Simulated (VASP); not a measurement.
# BN (Qingsongite): gap on the k-mesh against volume scale, fitted and tested on a withheld row

System: BN (Qingsongite), 1 B and 1 N in the cell, space group F-43m. From the study “BN (Qingsongite): structure and properties in VASP”.

Method: r2SCAN; plane waves and PAW (B, N) (VASP 6.6.1). Settings shared by all rows: PAW datasets (B, N), PAW release PBE 64, 11×11×11 k-mesh, ENCUT 520 eV, ISMEAR 0, SIGMA 0.05 eV. The other levels ran on the cell relaxed with r2SCAN, and without spin-orbit coupling unless named. Semilocal functionals usually underestimate gaps. No search among competing phases was made, and a listed structure need not be the one stable at ambient conditions. All values are for a static lattice at zero temperature.

Computed values, one withheld:

| volume scale | gap on the k-mesh (eV) |
| --- | --- |
| 0.94 | 5.1669 |
| 0.96 | ? |
| 0.98 | 5.1132 |
| 1 | 5.0860 |
| 1.02 | 5.0588 |
| 1.04 | 5.0315 |
| 1.06 | 5.0041 |

**Question.** Fit the rows given and predict the gap on the k-mesh at volume scale = 0.96.

**Law.** While the same band edges bound the gap, it moves smoothly with the deformation; a parabola in u = ln(V/1) holds the slope and its change. In symbols, E_g = c0 + c1 u + c2 u², with gap on the k-mesh in eV.

**Fit.** Least squares on 6 rows gives c0 = 5.08604, c1 = -1.35822 and c2 = -0.826666.

| volume scale | u | computed | fit | computed − fit |
| --- | --- | --- | --- | --- |
| 0.94 | -0.061875 | 5.1669 | 5.16692 | -0.00002 |
| 0.98 | -0.020203 | 5.1132 | 5.11314 | 0.00006 |
| 1 | 0 | 5.0860 | 5.08604 | -0.00004 |
| 1.02 | 0.019803 | 5.0588 | 5.05882 | -0.00002 |
| 1.04 | 0.039221 | 5.0315 | 5.03150 | 0.00000 |
| 1.06 | 0.058269 | 5.0041 | 5.00409 | 0.00001 |

The slope at u = 0 is -1.36 eV per unit of ln V, the volume deformation potential of the gap.

**Prediction.** At volume scale = 0.96, u = -0.040822, so the law predicts 5.14011 eV. The computed value is 5.1397 eV, 0.00041 below the prediction (under 0.1 % of it). The row lies between fitted rows, so this is an interpolation. The miss is 13 times the rms residual of the fit, 0.00003.

Measured cost of this study's runs, whether or not they are used above (VASP, SCF, r2SCAN, BN, 2 atoms, k-mesh 11×11×11, cutoff 520 eV): 5 runs, 19 to 20 s each, on 2 MPI ranks of AMD EPYC 7R43 (Zen 3), shared host.

[Hosts, paths, dates, database ids (printed as entryN), source tags and the programs' standing remarks are cut or masked in the printed files.]

[A measured line is paired with the nearest computed mode of its activity, which favours agreement.]

[In band tables of VASP the shares of atoms and orbitals are scaled to a sum of 1 inside the atoms' spheres.]
